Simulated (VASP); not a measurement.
# Na3MoO3F3 (R3) in VASP: further runs

The runs below take Na3MoO3F3 through single point, with r2SCAN.

Everything below comes from runs of VASP 6.6.1. Logs are shortened: lines on timing, memory, paths and dates and some standing lists are left out, and cuts for length are marked.

## Step 1: The cell of the first run

Symmetry: R3, No. 146, trigonal system. The conventional cell has a = 5.628 Å, b = 5.628 Å, c = 14.636 Å, α = 90.00°, β = 90.00°, γ = 120.00°. Within 3.1 Å of Na (site symmetry 3) lie 3 F at 2.34 Å and 3 O at 2.37 Å. Na (site symmetry 3) has 3 F at 2.27 Å and 3 O at 2.48 Å within 3.0 Å. Na (site symmetry 3) has 3 F at 2.26 Å and 3 O at 2.45 Å within 3.0 Å. Within 2.3 Å of Mo (site symmetry 3) lie 3 O at 1.75 Å and 3 F at 2.13 Å. O (site symmetry 1) has 1 Mo at 1.75 Å and 3 Na at 2.37 to 2.48 Å within 2.5 Å. F (site symmetry 1) has 1 Mo at 2.13 Å and 3 Na at 2.26 to 2.34 Å and 2 F at 2.59 Å and 2 O at 2.68 to 2.76 Å within 2.8 Å.

## Step 2: Single point, r2SCAN

Input file POSCAR:

```
Na3MoO3F3
1.0
    2.8140053718      1.6246667589      4.8788057200
   -2.8140053718      1.6246667589      4.8788057200
    0.0000000000     -3.2493335179      4.8788057200
Na Mo O F
3 1 3 3
Direct
    0.2262365956      0.2262365956      0.2262365956
    0.7282577041      0.7282577041      0.7282577041
    0.5095382472      0.5095382472      0.5095382472
    0.0006870618      0.0006870618      0.0006870618
    0.9070170382      0.2529987256      0.6921410094
    0.2529987256      0.6921410094      0.9070170382
    0.6921410094      0.9070170382      0.2529987256
    0.1286103796      0.8261558123      0.3566574361
    0.8261558123      0.3566574361      0.1286103796
    0.3566574361      0.1286103796      0.8261558123
```

Input file INCAR.step1:

```
PREC = Accurate
ENCUT = 520
ISMEAR = -1
SIGMA = 0.02
LREAL = F
LASPH = T
NELM = 100
NBANDS = 48
GGA = PE
ALGO = Normal
EDIFF = 1E-4
LWAVE = T
LCHARG = F
```

Input file INCAR.step2:

```
PREC = Accurate
ENCUT = 520
EDIFF = 1E-6
ISMEAR = -1
SIGMA = 0.02
LREAL = F
LASPH = T
NELM = 100
ALGO = Normal
ISIF = 2
LWAVE = F
LCHARG = T
METAGGA = R2SCAN
LMIXTAU = T
LELF = T
LVHAR = T
NBANDS = 48
ISTART = 1
```

Input file KPOINTS:

```
Automatic mesh
0
Gamma
  6 6 6
```

Potentials or basis: VASP PAW PBE potentials, release 64 (Na_pv, Mo_sv, O, F).

Launch:

```bash
$ cat potpaw_PBE.64/Na_pv/POTCAR potpaw_PBE.64/Mo_sv/POTCAR potpaw_PBE.64/O/POTCAR potpaw_PBE.64/F/POTCAR > POTCAR
$ cp INCAR.step1 INCAR
$ mpirun -np 1 vasp_std > vasp.out
$ cp INCAR.step2 INCAR
$ mpirun -np 1 vasp_std > vasp.out
```

OUTCAR:

```text
PREC = Accurate
   ENCUT = 520
   EDIFF = 1E-6
   ISMEAR = -1
   LREAL = F
   LASPH = T
   NELM = 100
   ISIF = 2
   METAGGA = R2SCAN
   ISTART = 1

 ion  position               nearest neighbor table
   1  0.226  0.226  0.226-   9 2.34   8 2.34  10 2.34   7 2.37   6 2.37   5 2.37
   2  0.728  0.728  0.728-  10 2.27   8 2.27   9 2.27
   3  0.510  0.510  0.510-   8 2.26  10 2.26   9 2.26
   4  0.001  0.001  0.001-   6 1.75   7 1.75   5 1.75   9 2.13  10 2.13   8 2.13
   5  0.907  0.253  0.692-   4 1.75   1 2.37
   6  0.253  0.692  0.907-   4 1.75   1 2.37
   7  0.692  0.907  0.253-   4 1.75   1 2.37
   8  0.129  0.826  0.357-   4 2.13   3 2.26   2 2.27   1 2.34
   9  0.826  0.357  0.129-   4 2.13   3 2.26   2 2.27   1 2.34
  10  0.357  0.129  0.826-   4 2.13   3 2.26   2 2.27   1 2.34

  LATTYP: Found a trigonal (rhomboedric) cell.
 ALAT       =     5.8618182813
 COS(alpha) =     0.5390910537

  Lattice vectors:

 A1 = (   2.8140053718,   1.6246667589,   4.8788057200)
 A2 = (  -2.8140053718,   1.6246667589,   4.8788057200)
 A3 = (   0.0000000000,  -3.2493335179,   4.8788057200)

Analysis of symmetry for initial positions (statically):
=====================================================================
 Subroutine PRICEL returns:
 Original cell was already a primitive cell.

 Routine SETGRP: Setting up the symmetry group for a
 trigonal (rhombohedral) supercell.

 Subroutine GETGRP returns: Found  3 space group operations
 (whereof  3 operations were pure point group operations)
 out of a pool of 12 trial point group operations.

The static configuration has the point symmetry C_3 .

Analysis of symmetry for dynamics (positions and initial velocities):
=====================================================================
 Subroutine PRICEL returns:
 Original cell was already a primitive cell.

 Routine SETGRP: Setting up the symmetry group for a
 trigonal (rhombohedral) supercell.

 Subroutine GETGRP returns: Found  3 space group operations
 (whereof  3 operations were pure point group operations)
 out of a pool of 12 trial point group operations.

The dynamic configuration has the point symmetry C_3 .

 Subroutine INISYM returns: Found  3 space group operations
 (whereof  3 operations are pure point group operations),
 and found     1 'primitive' translations

----------------------------------------------------------------------------------------

                                     Primitive cell

  volume of cell :     133.8302

  direct lattice vectors                    reciprocal lattice vectors
     2.814005372  1.624666759  4.878805720     0.177682674  0.102585140  0.068322732
    -2.814005372  1.624666759  4.878805720    -0.177682674  0.102585140  0.068322732
     0.000000000 -3.249333518  4.878805720     0.000000000 -0.205170280  0.068322732

  length of vectors
     5.861818281  5.861818281  5.861818281     0.216247172  0.216247172  0.216247172

  position of ions in fractional coordinates (direct lattice)
     0.226236596  0.226236596  0.226236596
     0.728257704  0.728257704  0.728257704
     0.509538247  0.509538247  0.509538247
     0.000687062  0.000687062  0.000687062
     0.907017038  0.252998726  0.692141009
     0.252998726  0.692141009  0.907017038
     0.692141009  0.907017038  0.252998726
     0.128610380  0.826155812  0.356657436
     0.826155812  0.356657436  0.128610380
     0.356657436  0.128610380  0.826155812

  ion indices of the primitive-cell ions
   primitive index   ion index
                 1           1
                 2           2
                 3           3
                 4           4
                 5           5
                 6           6
                 7           7
                 8           8
                 9           9
                10          10

----------------------------------------------------------------------------------------

 KPOINTS: Automatic mesh

Automatic generation of k-mesh.
 Grid dimensions read from file:
 generate k-points for:    6    6    6

 Generating k-lattice:

  Cartesian coordinates                     Fractional coordinates (reciprocal lattice)
     0.029613779  0.017097523  0.011387122     0.166666667 -0.000000000 -0.000000000
    -0.029613779  0.017097523  0.011387122    -0.000000000  0.166666667 -0.000000000
     0.000000000 -0.034195047  0.011387122     0.000000000  0.000000000  0.166666667

  Length of vectors
     0.036041195  0.036041195  0.036041195

  Shift w.r.t. Gamma in fractional coordinates (k-lattice)
     0.000000000  0.000000000  0.000000000

 Subroutine IBZKPT returns following result:
 ===========================================

 Found     40 irreducible k-points:

 Following reciprocal coordinates:
            Coordinates               Weight
  0.000000  0.000000  0.000000      1.000000
  0.166667  0.000000 -0.000000      6.000000
  0.333333  0.000000  0.000000      6.000000
  0.500000  0.000000  0.000000      3.000000
  0.166667  0.166667 -0.000000      6.000000
  0.333333  0.166667  0.000000      6.000000
[... 16 lines left out ...]
  0.333333  0.333333  0.166667      6.000000
  0.500000  0.333333  0.166667      6.000000
 [... further k-points ...]
   k-points           NKPTS =     40   k-points in BZ     NKDIM =     40   number of bands    NBANDS=     48
   number of dos      NEDOS =    301   number of ions     NIONS =     10
   total plane-waves  NPLWV = 110592
   dimension x,y,z NGX =    48 NGY =   48 NGZ =   48
   dimension x,y,z NGXF=    96 NGYF=   96 NGZF=   96
   ions per type =               3   1   3   3
   NGX,Y,Z   is equivalent  to a cutoff of  13.61, 13.61, 13.61 a.u.
   NGXF,Y,Z  is equivalent  to a cutoff of  27.23, 27.23, 27.23 a.u.
 SYSTEM =  unknown system
   PREC   = accura    normal or accurate (medium, high low for compatibility)
   ISTART =      1    job   : 0-new  1-cont  2-samecut
   ICHARG =      0    charge: 1-file 2-atom 10-const
   ISPIN  =      1    spin polarized calculation?
   LNONCOLLINEAR =      F non collinear calculations
   LSORBIT =      F    spin-orbit coupling
   LASPH  =      T    aspherical Exc in radial PAW
   ENCUT  =  520.0 eV  38.22 Ry    6.18 a.u.  10.90 10.90 10.90*2*pi/ulx,y,z
   NELM   =    100;   NELMIN=  2; NELMDL=  0     # of ELM steps
   EDIFF  = 0.1E-05   stopping-criterion for ELM
   LREAL  =      F    real-space projection
   EDIFFG = 0.1E-04   stopping-criterion for IOM
   NSW    =      0    number of steps for IOM
   IBRION =     -1    ionic relax: 0-MD 1-quasi-New 2-CG
   NFREE  =      0    steps in history (QN), initial steepest desc. (CG)
   ISIF   =      2    stress and relaxation
   ISYM   =      2    0-nonsym 1-usesym 2-fastsym
   POTIM  = 0.5000    time-step for ionic-motion
   TEBEG  =    0.0;   TEEND  =   0.0 temperature during run
   PSTRESS=    0.0 pullay stress
   NELECT =      74.0000    total number of electrons
   NUPDOWN=      -1.0000    fix difference up-down
   EMIN   =  10.00;   EMAX   =-10.00  energy-range for DOS
   EFERMI =   0.00;   METHOD = LEGACY
   ISMEAR =    -1;   SIGMA  =   0.02  broadening in eV -4-tet -1-fermi 0-gaus
   EFERMI_NEDOS =   21; number of points for ismear=-14 and -15
   IALGO  =     38    algorithm
   IMIX   =      4    mixing-type and parameters
     AMIX     =   0.40;   BMIX     =  1.00
     AMIX_MAG =   1.60;   BMIX_MAG =  1.00
  volume/ion in A,a.u.               =      13.38        90.31
  Fermi-wavevector in a.u.,A,eV,Ry     =   1.343695  2.539216 24.565544  1.805517
  Thomas-Fermi vector in A             =   2.471748
   LORBIT       =      0    0 simple, 1 ext, 2 COOP (PROOUT), +10 PAW based schemes
   METAGGA = R2SCAN    functional components
   LHFCALC =     F    Hartree Fock is set to
   AEXX    =    0.0000 exact exchange contribution
   IVDW    =     0    specifies the selected vdW correction
   LEPSILON=     F    determine dielectric tensor
   LRPA    =     F    only Hartree local field effects (RPA)
 non-spin polarized calculation
  energy-cutoff  :      520.00
  volume of cell :      133.83
 maximum number of plane-waves:      3633
 NGX is ok and might be reduce to    48
   NGX = 21   NGY = 21   NGZ = 21

 number of electron      74.0000014 magnetization

 Free energy of the ion-electron system (eV)
  ---------------------------------------------------
  ext. energy  EPLUGINS =         0.00000000
  ---------------------------------------------------
  free energy    TOTEN  =       -90.47394397 eV

  energy without entropy =      -90.47394397  energy(sigma->0) =      -90.47394397

 E-fermi :  -0.3325     XC(G=0):  -9.8317

 val. band max:       -0.8168894882   @ k =  -0.3333   0.3333   0.0000
 cond. band min:       3.6026984392   @ k =   0.5000   0.5000   0.5000
 fundamental gap:      4.4195879274
 Fermi energy:        -0.3325147336

 k-point     1 :       0.0000    0.0000    0.0000
  band No.  band energies     occupation
      1     -63.2456      2.00000
      2     -36.8198      2.00000
      3     -36.8198      2.00000
      4     -36.6376      2.00000
      5     -22.9068      2.00000
      6     -22.6833      2.00000
[... 40 lines left out ...]
     47      12.2788      0.00000
     48      12.7884      0.00000

 k-point     2 :       0.1667    0.0000   -0.0000
  band No.  band energies     occupation
      1     -63.2456      2.00000
      2     -36.8199      2.00000
      3     -36.8198      2.00000
      4     -36.6377      2.00000
      5     -22.9187      2.00000
      6     -22.6843      2.00000
[... 40 lines left out ...]
     47      12.1442      0.00000
     48      12.5941      0.00000

 k-point     3 :       0.3333    0.0000    0.0000
  band No.  band energies     occupation
      1     -63.2456      2.00000
      2     -36.8201      2.00000
      3     -36.8198      2.00000
      4     -36.6377      2.00000
      5     -22.9399      2.00000
      6     -22.6862      2.00000
[... 1060 lines left out ...]
     47      12.0279      0.00000
     48      12.8007      0.00000

 k-point    24 :       0.5000    0.3333    0.1667
  band No.  band energies     occupation
      1     -63.2456      2.00000
      2     -36.8200      2.00000
      3     -36.8199      2.00000
      4     -36.6378      2.00000
      5     -22.9341      2.00000
      6     -22.6827      2.00000
[... 40 lines left out ...]
     47      11.9725      0.00000
     48      12.7556      0.00000

 [... further k-points ...]
[... 5 lines left out ...]
  --------------------------------------------------------------------------------------
  -------------------------------------------------------------------------------------
  Total       -0.6693119     -0.6693119     -0.6105621     -0.0000011      0.0000000      0.0000000
  in kB       -8.0128159     -8.0128159     -7.3094792     -0.0000126      0.0000000      0.0000000
  external PRESSURE =      -7.7783703 kB  Pullay stress =       0.0000000 kB

 VOLUME and BASIS-vectors are now :
 -----------------------------------------------------------------------------
  energy-cutoff  :      520.00
  volume of cell :      133.83
      direct lattice vectors                 reciprocal lattice vectors
     2.814005372  1.624666759  4.878805720     0.177682674  0.102585140  0.068322732
    -2.814005372  1.624666759  4.878805720    -0.177682674  0.102585140  0.068322732
     0.000000000 -3.249333518  4.878805720     0.000000000 -0.205170280  0.068322732

 POSITION                                       TOTAL-FORCE (eV/Angst)
 -----------------------------------------------------------------------------------
      0.00000     -0.00000      3.31129         0.000000      0.000000     -0.015521
      0.00000     -0.00000     10.65908         0.000000      0.000000     -0.027595
      0.00000     -0.00000      7.45781         0.000000     -0.000000      0.015294
      0.00000     -0.00000      0.01006         0.000000     -0.000000      0.186292
      1.84041     -0.36436      9.03631        -0.123055      0.163397     -0.108830
     -1.23575     -1.41166      9.03631         0.203034      0.024870     -0.108830
     -0.60466      1.77602      9.03631        -0.079978     -0.188268     -0.108830
     -1.96290      0.39228      6.39818         0.029222     -0.045894      0.056006
      1.32117      1.50378      6.39818        -0.054356     -0.002360      0.056006
      0.64173     -1.89606      6.39818         0.025134      0.048253      0.056006
 -----------------------------------------------------------------------------------
    total drift:                               -0.000000      0.000000      0.008134

  FREE ENERGIE OF THE ION-ELECTRON SYSTEM (eV)
  ---------------------------------------------------
  free  energy   TOTEN  =       -90.4739439651 eV

  energy  without entropy=      -90.4739439651  energy(sigma->0) =      -90.47394397
```

Run time: 15 min. Hardware: 1 thread of Intel Xeon 6975P-C (Granite Rapids), shared host; peak memory 0.48 GiB.

What came out:

```yaml
Free_energy: -90.4739 eV
Pressure: -0.8 GPa
Largest_force: 0.232 eV/Å
Band_gap_on_the_k_mesh: 4.42 eV (least direct gap 4.60 eV)
```

Forces in eV/Å, atoms in the order of the input:
```
Na   0.000  0.000 -0.016
Na   0.000  0.000 -0.028
Na   0.000  0.000  0.015
Mo   0.000  0.000  0.186
O   -0.123  0.163 -0.109
O    0.203  0.025 -0.109
O   -0.080 -0.188 -0.109
F    0.029 -0.046  0.056
F   -0.054 -0.002  0.056
F    0.025  0.048  0.056
```

Caveat: the PAW data sets were made with another functional, which shifts forces and pressure a little. A k mesh can miss the band edges.

[end of part 1 of 2]
